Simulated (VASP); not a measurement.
# Er2CN2O2 (P-3m1) in VASP: single point with SCAN+U

Aim: the single point of Er2CN2O2 with SCAN+U.

All numbers are computed with VASP 6.6.1; they aren't measurements. Logs are shortened: lines on timing, memory, paths and dates and some standing lists are left out, and cuts for length are marked.

## (1) Starting point

It takes space group P-3m1 (No. 164, trigonal). The conventional cell has a = 3.691 Å, b = 3.691 Å, c = 8.160 Å, α = 90.00°, β = 90.00°, γ = 120.00°. Er (site symmetry 3m) is surrounded by 4 O at 2.21 to 2.28 Å. O (site symmetry 3m) has 4 Er at 2.21 to 2.28 Å as nearest neighbours. N (site symmetry 3m) has 1 C at 1.24 Å as nearest neighbours. Around C (site symmetry -3m) lie 2 N at 1.24 Å.

The cell comes from a database or a generator and needn't be the stable form of this composition.

## (2) Single point, SCAN+U, collinear spin, ferromagnetic start

INCAR

```
SYSTEM = Er2CN2O2
ALGO = Normal ; EDIFF = 1E-6
ENCUT = 520 ; ISIF = 2
ISMEAR = -1 ; ISPIN = 2
LASPH = .True. ; LCHARG = .False.
LDAU = .True. ; LDAUJ = 0 0 0 0
LDAUL = 3 -1 -1 -1 ; LDAUPRINT = 1
LDAUTYPE = 2 ; LDAUU = 4 0 0 0
LMAXMIX = 6 ; LMIXTAU = .True.
LORBIT = 11 ; LREAL = .False.
LWAVE = .False. ; MAGMOM = 3 3 0 0 0 0 0
METAGGA = SCAN ; NBANDS = 35
NELM = 120 ; PREC = Accurate
SIGMA = 0.1
```

KPOINTS

```
k-points
0
Gamma
  8 8 4
  0 0 0
```

POSCAR

```
Er2CN2O2
1.0
    3.6911239340      0.0000000000      0.0000000000
   -1.8455619670      3.1966070953      0.0000000000
    0.0000000000      0.0000000000      8.1600440000
Er O N C
2 2 2 1
Direct
    0.6666666667      0.3333333333      0.1763040000
    0.3333333333      0.6666666667      0.8236960000
    0.3333333333      0.6666666667      0.1027490000
    0.6666666667      0.3333333333      0.8972510000
    0.0000000000      0.0000000000      0.3485700000
    0.0000000000      0.0000000000      0.6514300000
    0.0000000000      0.0000000000      0.5000000000
```

Potentials or basis: VASP PAW PBE potentials, release 64 (Er_3, O, N, C), 4f in core.

Launch:

```bash
$ cat potpaw_PBE.64/Er_3/POTCAR potpaw_PBE.64/O/POTCAR potpaw_PBE.64/N/POTCAR potpaw_PBE.64/C/POTCAR > POTCAR
$ mpirun -np 1 vasp_std > vasp.out
```

OUTCAR:

```text
SYSTEM = Er2CN2O2
   EDIFF = 1E-6
   ENCUT = 520
   ISIF = 2
   ISMEAR = -1
   ISPIN = 2
   LASPH = .True.
   LORBIT = 11
   LREAL = .False.
   METAGGA = SCAN
   NELM = 120
   PREC = Accurate

 ion  position               nearest neighbor table
   1  0.667  0.333  0.176-   3 2.21   3 2.21   3 2.21   4 2.28   5 2.55   5 2.55   5 2.55   2 3.58
                             2 3.58   2 3.58
   2  0.333  0.667  0.824-   4 2.21   4 2.21   4 2.21   3 2.28   6 2.55   6 2.55   6 2.55   1 3.58
                             1 3.58   1 3.58
   3  0.333  0.667  0.103-   1 2.21   1 2.21   1 2.21   2 2.28
   4  0.667  0.333  0.897-   2 2.21   2 2.21   2 2.21   1 2.28
   5  0.000  0.000  0.349-   7 1.24   1 2.55   1 2.55   1 2.55
   6  0.000  0.000  0.651-   7 1.24   2 2.55   2 2.55   2 2.55
   7  0.000  0.000  0.500-   5 1.24   6 1.24

  LATTYP: Found a hexagonal cell.
 ALAT       =     3.6911239340
 C/A-ratio  =     2.2107206764

  Lattice vectors:

 A1 = (   3.6911239340,   0.0000000000,   0.0000000000)
 A2 = (  -1.8455619670,   3.1966070953,   0.0000000000)
 A3 = (   0.0000000000,   0.0000000000,   8.1600440000)

Analysis of symmetry for initial positions (statically):
=====================================================================
 Subroutine PRICEL returns:
 Original cell was already a primitive cell.

 Routine SETGRP: Setting up the symmetry group for a
 hexagonal supercell.

 Subroutine GETGRP returns: Found 12 space group operations
 (whereof 12 operations were pure point group operations)
 out of a pool of 24 trial point group operations.

The static configuration has the point symmetry D_3d.

Analysis of symmetry for dynamics (positions and initial velocities):
=====================================================================
 Subroutine PRICEL returns:
 Original cell was already a primitive cell.

 Routine SETGRP: Setting up the symmetry group for a
 hexagonal supercell.

 Subroutine GETGRP returns: Found 12 space group operations
 (whereof 12 operations were pure point group operations)
 out of a pool of 24 trial point group operations.

The dynamic configuration has the point symmetry D_3d.

Analysis of structural, dynamic, and magnetic symmetry:
=====================================================================
 Subroutine PRICEL returns:
 Original cell was already a primitive cell.

 Routine SETGRP: Setting up the symmetry group for a
 hexagonal supercell.

 Subroutine GETGRP returns: Found 12 space group operations
 (whereof 12 operations were pure point group operations)
 out of a pool of 24 trial point group operations.

The overall configuration has the point symmetry D_3d.

 Subroutine INISYM returns: Found 12 space group operations
 (whereof 12 operations are pure point group operations),
 and found     1 'primitive' translations

----------------------------------------------------------------------------------------

[... 196 lines left out ...]
  0.0000  0.0000  0.0000  0.0000  0.0000  0.0000  0.0000
  0.0000  0.0000  0.0000  0.0000  0.0000  0.0000  0.0000
  0.0000  0.0000  0.0000  0.0000  0.0000  0.0000  0.0000
  0.0000  0.0000  0.0000  0.0000  0.0000  0.0000  0.0000

spin component  2

  0.0000  0.0000  0.0000  0.0000  0.0000  0.0000  0.0000
  0.0000  0.0000  0.0000  0.0000  0.0000  0.0000  0.0000
  0.0000  0.0000  0.0000  0.0000  0.0000  0.0000  0.0000
  0.0000  0.0000  0.0000  0.0000  0.0000  0.0000  0.0000
  0.0000  0.0000  0.0000  0.0000  0.0000  0.0000  0.0000
  0.0000  0.0000  0.0000  0.0000  0.0000  0.0000  0.0000
  0.0000  0.0000  0.0000  0.0000  0.0000  0.0000  0.0000

 occupancies and eigenvectors

  o =  0.0000  v =  1.0000  0.0000  0.0000  0.0000  0.0000  0.0000  0.0000  0.0000  0.0000  0.0000  0.0000  0.0000  0.0000  0.0000      0.0000  0.0000  0.0000  0.0000  0.0000  0.0000  0.0000  0.0000  0.0000  0.0000  0.0000  0.0000  0.0000  0.0000
  o =  0.0000  v =  0.0000  1.0000  0.0000  0.0000  0.0000  0.0000  0.0000  0.0000  0.0000  0.0000  0.0000  0.0000  0.0000  0.0000      0.0000  0.0000  0.0000  0.0000  0.0000  0.0000  0.0000  0.0000  0.0000  0.0000  0.0000  0.0000  0.0000  0.0000
  o =  0.0000  v =  0.0000  0.0000  1.0000  0.0000  0.0000  0.0000  0.0000  0.0000  0.0000  0.0000  0.0000  0.0000  0.0000  0.0000      0.0000  0.0000  0.0000  0.0000  0.0000  0.0000  0.0000  0.0000  0.0000  0.0000  0.0000  0.0000  0.0000  0.0000
  o =  0.0000  v =  0.0000  0.0000  0.0000  1.0000  0.0000  0.0000  0.0000  0.0000  0.0000  0.0000  0.0000  0.0000  0.0000  0.0000      0.0000  0.0000  0.0000  0.0000  0.0000  0.0000  0.0000  0.0000  0.0000  0.0000  0.0000  0.0000  0.0000  0.0000
  o =  0.0000  v =  0.0000  0.0000  0.0000  0.0000  1.0000  0.0000  0.0000  0.0000  0.0000  0.0000  0.0000  0.0000  0.0000  0.0000      0.0000  0.0000  0.0000  0.0000  0.0000  0.0000  0.0000  0.0000  0.0000  0.0000  0.0000  0.0000  0.0000  0.0000
  o =  0.0000  v =  0.0000  0.0000  0.0000  0.0000  0.0000  1.0000  0.0000  0.0000  0.0000  0.0000  0.0000  0.0000  0.0000  0.0000      0.0000  0.0000  0.0000  0.0000  0.0000  0.0000  0.0000  0.0000  0.0000  0.0000  0.0000  0.0000  0.0000  0.0000
  o =  0.0000  v =  0.0000  0.0000  0.0000  0.0000  0.0000  0.0000  1.0000  0.0000  0.0000  0.0000  0.0000  0.0000  0.0000  0.0000      0.0000  0.0000  0.0000  0.0000  0.0000  0.0000  0.0000  0.0000  0.0000  0.0000  0.0000  0.0000  0.0000  0.0000
  o =  0.0000  v =  0.0000  0.0000  0.0000  0.0000  0.0000  0.0000  0.0000  1.0000  0.0000  0.0000  0.0000  0.0000  0.0000  0.0000      0.0000  0.0000  0.0000  0.0000  0.0000  0.0000  0.0000  0.0000  0.0000  0.0000  0.0000  0.0000  0.0000  0.0000
  o =  0.0000  v =  0.0000  0.0000  0.0000  0.0000  0.0000  0.0000  0.0000  0.0000  1.0000  0.0000  0.0000  0.0000  0.0000  0.0000      0.0000  0.0000  0.0000  0.0000  0.0000  0.0000  0.0000  0.0000  0.0000  0.0000  0.0000  0.0000  0.0000  0.0000
  o =  0.0000  v =  0.0000  0.0000  0.0000  0.0000  0.0000  0.0000  0.0000  0.0000  0.0000  1.0000  0.0000  0.0000  0.0000  0.0000      0.0000  0.0000  0.0000  0.0000  0.0000  0.0000  0.0000  0.0000  0.0000  0.0000  0.0000  0.0000  0.0000  0.0000
  o =  0.0000  v =  0.0000  0.0000  0.0000  0.0000  0.0000  0.0000  0.0000  0.0000  0.0000  0.0000  1.0000  0.0000  0.0000  0.0000      0.0000  0.0000  0.0000  0.0000  0.0000  0.0000  0.0000  0.0000  0.0000  0.0000  0.0000  0.0000  0.0000  0.0000
  o =  0.0000  v =  0.0000  0.0000  0.0000  0.0000  0.0000  0.0000  0.0000  0.0000  0.0000  0.0000  0.0000  1.0000  0.0000  0.0000      0.0000  0.0000  0.0000  0.0000  0.0000  0.0000  0.0000  0.0000  0.0000  0.0000  0.0000  0.0000  0.0000  0.0000
  o =  0.0000  v =  0.0000  0.0000  0.0000  0.0000  0.0000  0.0000  0.0000  0.0000  0.0000  0.0000  0.0000  0.0000  1.0000  0.0000      0.0000  0.0000  0.0000  0.0000  0.0000  0.0000  0.0000  0.0000  0.0000  0.0000  0.0000  0.0000  0.0000  0.0000
  o =  0.0000  v =  0.0000  0.0000  0.0000  0.0000  0.0000  0.0000  0.0000  0.0000  0.0000  0.0000  0.0000  0.0000  0.0000  1.0000      0.0000  0.0000  0.0000  0.0000  0.0000  0.0000  0.0000  0.0000  0.0000  0.0000  0.0000  0.0000  0.0000  0.0000

 number of electron      44.0000008 magnetization       0.0000269

 Free energy of the ion-electron system (eV)
  ---------------------------------------------------
  ext. energy  EPLUGINS =         0.00000000
  ---------------------------------------------------
  free energy    TOTEN  =      -159.05082177 eV

  energy without entropy =     -159.05082177  energy(sigma->0) =     -159.05082177

 E-fermi :   3.5598     XC(G=0): -10.8533

 val. band max:        1.3702549352   @ k =   0.0000   0.0000   0.0000
 cond. band min:       5.5780110698   @ k =   0.0000   0.0000   0.0000
 fundamental gap:      4.2077561346
 Fermi energy:         3.5598239149

 spin component 1

 k-point     1 :       0.0000    0.0000    0.0000
  band No.  band energies     occupation
      1     -21.8131      1.00000
      2     -21.1493      1.00000
      3     -21.0668      1.00000
      4     -21.0668      1.00000
      5     -21.0055      1.00000
      6     -21.0055      1.00000
[... 1769 lines left out ...]
     33      10.9405      0.00000
     34      11.6773      0.00000

 [... further k-points ...]

 [bands above 34 left out]

------------------------ aborting loop because EDIFF is reached ----------------------------------------

  FORCE on cell =-STRESS in cart. coord.  units (eV):
  Direction    XX          YY          ZZ          XY          YZ          ZX
  --------------------------------------------------------------------------------------
  -------------------------------------------------------------------------------------
  Total       -3.1748647     -3.1748647     -4.1535617      0.0000000     -0.0000000      0.0000000
  in kB      -52.8318018    -52.8318018    -69.1179519      0.0000000     -0.0000000      0.0000000
  external PRESSURE =     -58.2605185 kB  Pullay stress =       0.0000000 kB

 VOLUME and BASIS-vectors are now :
 -----------------------------------------------------------------------------
  energy-cutoff  :      520.00
  volume of cell :       96.28
      direct lattice vectors                 reciprocal lattice vectors
     3.691123934  0.000000000  0.000000000     0.270920191  0.156415845  0.000000000
    -1.845561967  3.196607095  0.000000000     0.000000000  0.312831690  0.000000000
     0.000000000  0.000000000  8.160044000     0.000000000  0.000000000  0.122548359

 POSITION                                       TOTAL-FORCE (eV/Angst)
 -----------------------------------------------------------------------------------
      1.84556      1.06554      1.43865        -0.000000     -0.000000     -0.318023
     -0.00000      2.13107      6.72140         0.000000     -0.000000      0.318023
     -0.00000      2.13107      0.83844        -0.000000     -0.000000      0.016162
      1.84556      1.06554      7.32161        -0.000000     -0.000000     -0.016162
      0.00000      0.00000      2.84435        -0.000000      0.000000      0.634840
      0.00000      0.00000      5.31570        -0.000000     -0.000000     -0.634840
      0.00000      0.00000      4.08002        -0.000000     -0.000000     -0.000000
 -----------------------------------------------------------------------------------
    total drift:                                0.000000     -0.000000      0.000000

  FREE ENERGIE OF THE ION-ELECTRON SYSTEM (eV)
  ---------------------------------------------------
  free  energy   TOTEN  =      -159.0508217657 eV

  energy  without entropy=     -159.0508217654  energy(sigma->0) =     -159.05082177

 total charge

# of ion       s       p       d       tot
------------------------------------------
    1        0.345   6.942   1.338   8.625
    2        0.345   6.942   1.338   8.625
    3        1.567   3.546   0.000   5.114
    4        1.567   3.546   0.000   5.114
    5        1.266   2.652   0.000   3.918
    6        1.266   2.652   0.000   3.918
    7        0.940   1.728   0.000   2.668
--------------------------------------------------
tot          7.297  28.008   2.676  37.981

 magnetization (x)

# of ion       s       p       d       tot
------------------------------------------
    1        0.000   0.000   0.000   0.000
    2        0.000   0.000   0.000   0.000
    3        0.000  -0.000   0.000   0.000
    4        0.000  -0.000   0.000   0.000
    5        0.000  -0.000   0.000  -0.000
    6        0.000  -0.000   0.000  -0.000
    7        0.000   0.000   0.000   0.000
--------------------------------------------------
tot          0.000   0.000   0.000   0.000
```

Wall time 9.5 min (1 thread of Intel Xeon 6975P-C (Granite Rapids), shared host); peak memory 0.4 GiB.

Results:

```
Free energy                                           : -159.0508 eV
Pressure                                              : -5.8 GPa
Largest force                                         : 0.635 eV/Å
Band gap on the k mesh                                : 4.21 eV, direct
Net moment                                            : 0.00 μB per cell
Valence electrons inside the program's atomic spheres : Er 8.62; O 5.11; N 3.92; C 2.67
```

Forces in eV/Å, atoms in the order of the input:
```
Er   0.000  0.000 -0.318
Er   0.000  0.000  0.318
O    0.000  0.000  0.016
O    0.000  0.000 -0.016
N    0.000  0.000  0.635
N    0.000  0.000 -0.635
C    0.000  0.000  0.000
```

Stress tensor (GPa, compression positive):
```
-5.28  0.00  0.00
 0.00 -5.28  0.00
 0.00  0.00 -6.91
```

Levels at points of the mesh, in eV from the valence-band top:
Spin up:
```csv
k point,band 20,band 21,band 22,band 23,band 24,band 25
"(0.00, 0.00, 0.00)",-0.84,0.00,0.00,4.21,5.60,6.32
"(0.50, 0.00, 0.00)",-1.16,-0.59,-0.38,5.20,5.74,6.12
"(0.00, 0.00, 0.50)",-0.99,-0.02,-0.02,4.45,5.77,6.32
"(0.50, 0.00, 0.50)",-1.15,-0.89,-0.55,5.30,6.21,6.35
```
Spin down:
```
           k point  band 18  band 19  band 20  band 21  band 22  band 23  band 24  band 25  band 26  band 27
(0.00, 0.00, 0.00)    -2.28    -2.28    -0.84     0.00     0.00     4.21     5.60     6.32     6.32     6.64
(0.50, 0.00, 0.00)    -1.73    -1.64    -1.16    -0.59    -0.38     5.20     5.74     6.12     6.71     7.18
(0.00, 0.00, 0.50)    -2.67    -2.67    -0.99    -0.02    -0.02     4.45     5.77     6.32     6.32     7.02
(0.50, 0.00, 0.50)    -2.10    -1.19    -1.15    -0.89    -0.55     5.30     6.21     6.35     6.42     7.31
```

Eigenvalues of the final occupation matrices:
```
    site  spin  trace                         eigenvalues
site 1 f     1   0.00  0.00 0.00 0.00 0.00 0.00 0.00 0.00
site 1 f     2   0.00  0.00 0.00 0.00 0.00 0.00 0.00 0.00
site 2 f     1   0.00  0.00 0.00 0.00 0.00 0.00 0.00 0.00
site 2 f     2   0.00  0.00 0.00 0.00 0.00 0.00 0.00 0.00
```

Caveat: the magnetic or orbital state may not be the lowest; the standard files for N, O and F lose accuracy on very short bonds; U is put on an f shell that these potentials keep in the core, so it has next to no effect; the PAW data sets were made with another functional, which shifts forces and pressure a little; spin-orbit coupling is left out, which moves the levels of the heavy elements; the 4f electrons are frozen in the core as for a trivalent ion, so they carry no moment and show no levels.
